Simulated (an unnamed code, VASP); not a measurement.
# TiO2 (Rutile): VASP beside the unnamed code

One calculation is typed for both programs; each brings its own data sets. How far apart do they land? The cell is taken from a series of runs on this material, whose earlier steps may have relaxed, scaled, displaced or heated it; both programs get it as it stands.

Program: the unnamed code. Level of theory: plane waves, with VASP 6.6.1 beside it; LDA. Results are calculated unless marked as measured.

### Step 1. The starting structure

Symmetry: P4_2/mnm, No. 136, tetragonal system. The conventional cell has a = 4.512 Å, b = 4.512 Å, c = 2.906 Å, α = 90.00°, β = 90.00°, γ = 90.00°. Nearest to O lie 3 Ti at 1.92 to 1.94 Å. Nearest to Ti lie 6 O at 1.92 to 1.94 Å. Farther neighbours and most contacts between anions are not listed.

Structure file:

```xyz
6
Lattice="4.5123 0.0000 0.0000 0.0000 4.5123 0.0000 0.0000 0.0000 2.9058" Properties=species:S:1:pos:R:3 pbc="T T T"
O     1.3687    1.3687    0.0000
O     0.8874    3.6248    1.4529
O     3.1436    3.1436    0.0000
O     3.6248    0.8874    1.4529
Ti    0.0000    0.0000    0.0000
Ti    2.2561    2.2561    1.4529
```

### Step 2. VASP: zone-centre phonons, LDA

Second derivatives magnify differences that forces hide, and they need a tight electronic threshold.

Lines of VASP's logs that name or quote its potential files are left out.

INCAR

```
SYSTEM = TiO2
PREC = Accurate
ENCUT = 600
EDIFF = 1E-08
NELM = 120
ISMEAR = 0
SIGMA = 0.01
LREAL = .FALSE.
ALGO = Normal
GGA = PW92
NBANDS = 30
LASPH = .TRUE.
LORBIT = 11
LWAVE = .FALSE.
LCHARG = .FALSE.
ISIF = 2
IBRION = 8
LEPSILON = .TRUE.
GGA_COMPAT = .FALSE.
EFERMI = MIDGAP
KPAR = 2
```

POSCAR

```
TiO2
1.0
    4.5122728280      0.0000000000      0.0000000000
    0.0000000000      4.5122728280      0.0000000000
    0.0000000000      0.0000000000      2.9057875978
O Ti
4 2
Direct
    0.3033308926      0.3033308926      0.0000000000
    0.1966691074      0.8033308926      0.5000000000
    0.6966691074      0.6966691074      0.0000000000
    0.8033308926      0.1966691074      0.5000000000
    0.0000000000      0.0000000000      0.0000000000
    0.5000000000      0.5000000000      0.5000000000
```

KPOINTS

```
Automatic mesh
0
Gamma
8 8 12
0 0 0
```

Potentials, in the order of the species: O and Ti_sv (LDA family, release 64).

On the command line:

```
> mpirun -np 2 vasp_std
```

Numbers of over 12 decimals in the logs are rounded to 6 here.

The log of the run:

```text
[banner, memory and clock lines left out]
running    2 mpi-ranks, on    1 nodes
 distrk:  each k-point on    1 cores,    2 groups
 distr:  one band on    1 cores,    1 groups

 POSCAR found type information on POSCAR O Ti
 POSCAR found :  2 types and       6 ions
|                                                                             |
|               ----> ADVICE to this user running VASP <----                  |
|                                                                             |
|     You enforced a specific xc type in the INCAR file but a different       |
|     [... a line on the potential file left out ...]
|     I HOPE YOU KNOW WHAT YOU ARE DOING!                                     |
|                                                                             |

 LDA part: xc-table for (Slater(with rela. corr.)+PW92), standard interpolation
 POSCAR, INCAR and KPOINTS ok, starting setup
 FFT: planning ... GRIDC
 FFT: planning ... GRID_SOFT
 FFT: planning ... GRID
 WAVECAR not read
 entering main loop
       N       E                     dE             d eps       ncg     rms          rms(c)
DAV:   1     0.704072410806E+03    0.70407E+03   -0.27014E+04  6300   0.210E+03
DAV:   2     0.429990050303E+02   -0.66107E+03   -0.62602E+03  6736   0.592E+02
DAV:   3    -0.700872875636E+02   -0.11309E+03   -0.11036E+03  9456   0.215E+02
DAV:   4    -0.752110477765E+02   -0.51238E+01   -0.51171E+01  8566   0.464E+01
DAV:   5    -0.754132611339E+02   -0.20221E+00   -0.20217E+00  8638   0.785E+00    0.328E+01
DAV:   6    -0.593225111944E+02    0.16091E+02   -0.96800E+01  7724   0.987E+01    0.117E+01
DAV:   7    -0.590037964008E+02    0.31871E+00   -0.13940E+01  7616   0.320E+01    0.879E+00
DAV:   8    -0.589574211892E+02    0.46375E-01   -0.33052E+00  7410   0.188E+01    0.407E+00
DAV:   9    -0.587732805893E+02    0.18414E+00   -0.11080E+00  7410   0.105E+01    0.101E+00
DAV:  10    -0.587816929739E+02   -0.84124E-02   -0.93620E-02  7782   0.244E+00    0.461E-01
DAV:  11    -0.587781523923E+02    0.35406E-02   -0.13729E-02  8000   0.859E-01    0.801E-02
DAV:  12    -0.587783316119E+02   -0.17922E-03   -0.14937E-03  6708   0.439E-01    0.165E-01
DAV:  13    -0.587781023233E+02    0.22929E-03   -0.74539E-04  7704   0.289E-01    0.303E-02
DAV:  14    -0.587781003118E+02    0.20115E-05   -0.47561E-05  7992   0.586E-02    0.107E-02
DAV:  15    -0.587781010055E+02   -0.69371E-06   -0.42664E-06  7422   0.151E-02    0.301E-03
DAV:  16    -0.587781009406E+02    0.64912E-07   -0.44589E-07  8144   0.517E-03    0.193E-03
DAV:  17    -0.587781009372E+02    0.33870E-08   -0.10535E-07  6850   0.284E-03    0.426E-04
DAV:  18    -0.587781009363E+02    0.88585E-09   -0.87140E-09  3378   0.764E-04
   1 F= -.58778101E+02 E0= -.58778101E+02  d E =0.000000E+00
 Linear response reoptimize wavefunctions to high precision
DAV:   1    -0.587781009364E+02   -0.11278E-09   -0.24244E-09  3336   0.472E-04
DAV:   2    -0.587781009365E+02   -0.77307E-10   -0.72652E-10  3258   0.210E-04
 Linear response G [H, r] |phi>, progress :
  Direction:   1
       N       E                     dE             d eps       ncg     rms
RMM:   1    -0.226573491701E+03   -0.22657E+03   -0.38466E+03  7087   0.104E+03
RMM:   2    -0.181068030070E+03    0.45505E+02   -0.20257E+02 11402   0.930E+01
RMM:   3    -0.188127189316E+03   -0.70592E+01   -0.47419E+01 15035   0.304E+01
RMM:   4    -0.189165682141E+03   -0.10385E+01   -0.96551E+00 16357   0.129E+01
RMM:   5    -0.189410728810E+03   -0.24505E+00   -0.20177E+00 16545   0.600E+00
RMM:   6    -0.189493697603E+03   -0.82969E-01   -0.62933E-01 16466   0.308E+00
RMM:   7    -0.189513913448E+03   -0.20216E-01   -0.16392E-01 16476   0.161E+00
RMM:   8    -0.189522120936E+03   -0.82075E-02   -0.82911E-02 16693   0.946E-01
RMM:   9    -0.189524714084E+03   -0.25931E-02   -0.52103E-03 16786   0.553E-01
RMM:  10    -0.189525627172E+03   -0.91309E-03   -0.18326E-03 16808   0.353E-01
RMM:  11    -0.189526265257E+03   -0.63809E-03   -0.16493E-03 16651   0.227E-01
RMM:  12    -0.189526646084E+03   -0.38083E-03    0.15339E-03 16490   0.156E-01
RMM:  13    -0.189526797964E+03   -0.15188E-03    0.60762E-04 16257   0.107E-01
RMM:  14    -0.189526942935E+03   -0.14497E-03    0.14812E-03 15921   0.772E-02
RMM:  15    -0.189526959621E+03   -0.16686E-04    0.94400E-04 15649   0.555E-02
RMM:  16    -0.189527030569E+03   -0.70948E-04    0.14767E-03 15629   0.411E-02
RMM:  17    -0.189527023172E+03    0.73971E-05    0.90562E-04 15518   0.304E-02
RMM:  18    -0.189527060246E+03   -0.37074E-04    0.10276E-03 15387   0.231E-02
RMM:  19    -0.189527048942E+03    0.11304E-04    0.85263E-04 15148   0.175E-02
RMM:  20    -0.189527072607E+03   -0.23665E-04    0.81467E-04 14855   0.135E-02
RMM:  21    -0.189527061443E+03    0.11164E-04    0.73445E-04 14516   0.105E-02
[...]
RMM:   9    -0.131313571603E+01   -0.30978E-04   -0.48898E-05 14095   0.232E-02    0.398E-03
RMM:  10    -0.131315751296E+01   -0.21797E-04   -0.21456E-05 13816   0.117E-02    0.126E-03
RMM:  11    -0.131316485664E+01   -0.73437E-05   -0.77201E-07 14265   0.624E-03    0.405E-04
RMM:  12    -0.131316175772E+01    0.30989E-05   -0.97095E-08 14757   0.306E-03    0.415E-04
RMM:  13    -0.131316645492E+01   -0.46972E-05    0.16281E-06 14143   0.179E-03    0.902E-05
[...]
RMM:   2    -0.353153885570E+00    0.17109E-01   -0.25020E-02 24282   0.899E-01    0.210E-01
RMM:   3    -0.355694189790E+00   -0.25403E-02   -0.51194E-03 27856   0.339E-01    0.107E-01
RMM:   4    -0.357562533529E+00   -0.18683E-02   -0.15943E-03 28303   0.190E-01    0.321E-02
RMM:   5    -0.357954906269E+00   -0.39237E-03   -0.38842E-04 31480   0.759E-02    0.858E-03
RMM:   6    -0.357929789993E+00    0.25116E-04   -0.65819E-05 30909   0.314E-02    0.438E-03
RMM:   7    -0.357912425336E+00    0.17365E-04   -0.15282E-05 31269   0.152E-02    0.248E-03
RMM:   8    -0.357897178743E+00    0.15247E-04   -0.47097E-06 30898   0.790E-03    0.787E-04
RMM:   9    -0.357901012252E+00   -0.38335E-05   -0.62752E-06 32257   0.407E-03    0.502E-04
RMM:  10    -0.357900081322E+00    0.93093E-06   -0.24606E-06 32685   0.213E-03    0.106E-04
RMM:  11    -0.357899233817E+00    0.84750E-06   -0.38929E-06 33160   0.115E-03    0.494E-05
RMM:  12    -0.357899091692E+00    0.14213E-06   -0.15462E-06 33039   0.612E-04    0.490E-05
RMM:  13    -0.357899033484E+00    0.58208E-07   -0.98953E-07 33200   0.341E-04    0.220E-05
RMM:  14    -0.357898981455E+00    0.52029E-07   -0.53046E-07 33232   0.193E-04    0.598E-06
RMM:  15    -0.357898975777E+00    0.56788E-08   -0.32509E-07 33868   0.109E-04    0.107E-05
RMM:  16    -0.357898957944E+00    0.17833E-07   -0.13475E-07 32617   0.623E-05    0.628E-06
RMM:  17    -0.357898930696E+00    0.27248E-07   -0.11336E-07 32784   0.370E-05    0.104E-06
RMM:  18    -0.357898927517E+00    0.31785E-08   -0.62138E-08 32552   0.216E-05    0.145E-06
 first order change of Fermi-energy   0.28829E-04
 force on displaced ion       1 direction 3 :   0.021   0.021  -9.685
 Born effective charge ion    1 direction 3 :  -0.001  -0.001  -3.805
 Linear response progress:
  Degree of freedom:   3/  4
       N       E                     dE             d eps       ncg     rms          rms(c)
RMM:   1    -0.815730610020E+00   -0.81573E+00    0.87392E+00 14356   0.989E+01
RMM:   2    -0.782450464943E+00    0.33280E-01   -0.21042E-01 25058   0.319E+00    0.303E-01
RMM:   3    -0.776620968444E+00    0.58295E-02   -0.27993E-02 29438   0.903E-01    0.163E-01
RMM:   4    -0.775871318265E+00    0.74965E-03   -0.15245E-02 32104   0.497E-01    0.382E-02
RMM:   5    -0.776494973305E+00   -0.62366E-03   -0.22190E-03 34594   0.209E-01    0.258E-02
RMM:   6    -0.777098985670E+00   -0.60401E-03   -0.46748E-04 35057   0.840E-02    0.156E-02
RMM:   7    -0.777881109119E+00   -0.78212E-03   -0.10664E-04 31357   0.498E-02    0.606E-03
RMM:   8    -0.777786454138E+00    0.94655E-04   -0.57621E-05 34211   0.271E-02    0.926E-04
RMM:   9    -0.777767143105E+00    0.19311E-04   -0.26191E-05 36194   0.154E-02    0.101E-03
RMM:  10    -0.777789823176E+00   -0.22680E-04   -0.31881E-05 34690   0.886E-03    0.425E-04
RMM:  11    -0.777797464025E+00   -0.76408E-05   -0.19767E-05 36441   0.569E-03    0.203E-04
RMM:  12    -0.777801920336E+00   -0.44563E-05   -0.16723E-05 36329   0.379E-03    0.156E-04
RMM:  13    -0.777805365565E+00   -0.34452E-05   -0.12732E-05 34355   0.270E-03    0.105E-04
RMM:  14    -0.777800649260E+00    0.47163E-05   -0.10760E-05 35526   0.196E-03    0.102E-04
RMM:  15    -0.777801006462E+00   -0.35720E-06   -0.81131E-06 34577   0.146E-03    0.642E-05
RMM:  16    -0.777801726299E+00   -0.71984E-06   -0.61829E-06 34289   0.113E-03    0.158E-05
RMM:  17    -0.777801897646E+00   -0.17135E-06   -0.54362E-06 36128   0.859E-04    0.494E-05
RMM:  18    -0.777801968122E+00   -0.70476E-07   -0.39568E-06 34449   0.676E-04    0.444E-05
RMM:  19    -0.777801945910E+00    0.22212E-07   -0.32126E-06 35226   0.543E-04    0.739E-05
RMM:  20    -0.777802037087E+00   -0.91177E-07   -0.26637E-06 31362   0.464E-04    0.517E-05
RMM:  21    -0.777801926238E+00    0.11085E-06   -0.20656E-06 35441   0.369E-04    0.495E-05
RMM:  22    -0.777801937290E+00   -0.11052E-07   -0.18491E-06 37320   0.300E-04    0.572E-05
RMM:  23    -0.777801898685E+00    0.38605E-07   -0.14114E-06 30784   0.260E-04    0.515E-05
 first order change of Fermi-energy   0.15203E-03
 force on displaced ion       5 direction 1 : -18.713   4.024   0.000
 Born effective charge ion    5 direction 1 :   6.399   1.012   0.000
 Linear response progress:
  Degree of freedom:   4/  4
       N       E                     dE             d eps       ncg     rms          rms(c)
RMM:   1    -0.710361196911E+00   -0.71036E+00    0.99569E+00  9245   0.970E+01
RMM:   2    -0.679347453256E+00    0.31014E-01   -0.15677E-01 14870   0.282E+00    0.299E-01
RMM:   3    -0.677669192343E+00    0.16783E-02   -0.34676E-02 17536   0.807E-01    0.148E-01
RMM:   4    -0.677659859879E+00    0.93325E-05   -0.12179E-02 18802   0.383E-01    0.303E-02
RMM:   5    -0.678386062589E+00   -0.72620E-03   -0.15410E-03 20859   0.148E-01    0.149E-02
RMM:   6    -0.678882534106E+00   -0.49647E-03   -0.27055E-04 19919   0.580E-02    0.589E-03
RMM:   7    -0.679095526052E+00   -0.21299E-03   -0.10824E-04 19893   0.310E-02    0.199E-03
RMM:   8    -0.679168248755E+00   -0.72723E-04   -0.54053E-05 20485   0.180E-02    0.638E-04
RMM:   9    -0.679149004261E+00    0.19244E-04   -0.40221E-05 21220   0.105E-02    0.525E-04
RMM:  10    -0.679151946566E+00   -0.29423E-05   -0.24239E-05 21194   0.667E-03    0.354E-04
RMM:  11    -0.679159706467E+00   -0.77599E-05   -0.16882E-05 20881   0.458E-03    0.182E-04
RMM:  12    -0.679158564875E+00    0.11416E-05   -0.12133E-05 21326   0.331E-03    0.124E-04
RMM:  13    -0.679160644873E+00   -0.20800E-05   -0.80281E-06 20259   0.252E-03    0.345E-05
RMM:  14    -0.679161987007E+00   -0.13421E-05   -0.62819E-06 21283   0.195E-03    0.309E-05
RMM:  15    -0.679161827129E+00    0.15988E-06   -0.41204E-06 21543   0.153E-03    0.342E-05
RMM:  16    -0.679162315249E+00   -0.48812E-06   -0.35224E-06 18396   0.129E-03    0.153E-04
RMM:  17    -0.679161245962E+00    0.10693E-05   -0.23487E-06 19676   0.105E-03    0.136E-04
RMM:  18    -0.679160909816E+00    0.33615E-06   -0.17404E-06 18655   0.917E-04    0.734E-05
RMM:  19    -0.679160760556E+00    0.14926E-06   -0.14532E-06 21141   0.711E-04    0.811E-05
RMM:  20    -0.679160780165E+00   -0.19609E-07   -0.97192E-07 21781   0.585E-04    0.964E-05
RMM:  21    -0.679160803290E+00   -0.23125E-07   -0.71207E-07 18314   0.516E-04    0.823E-05
 first order change of Fermi-energy   0.50966E-03
 force on displaced ion       5 direction 3 :  -0.000  -0.000  -3.062
 Born effective charge ion    5 direction 3 :   0.000   0.000   7.609
 Born effective charges drift removed
 Linear response finished
```

[end of part 1 of 3]

[Lines on the potential files, build, host, timing and source positions are cut from VASP's logs without a mark.]

[Logs are printed without paths, hosts, clocks, repeated set-up lines and the standing remarks that a program may print on its own settings, such as how far it seeks lower states.]

[Hosts, paths, dates, database ids (printed as entryN), source tags and the programs' standing remarks are cut or masked in the printed files.]

[VASP runs that did not converge can be left out without a line of their own.]
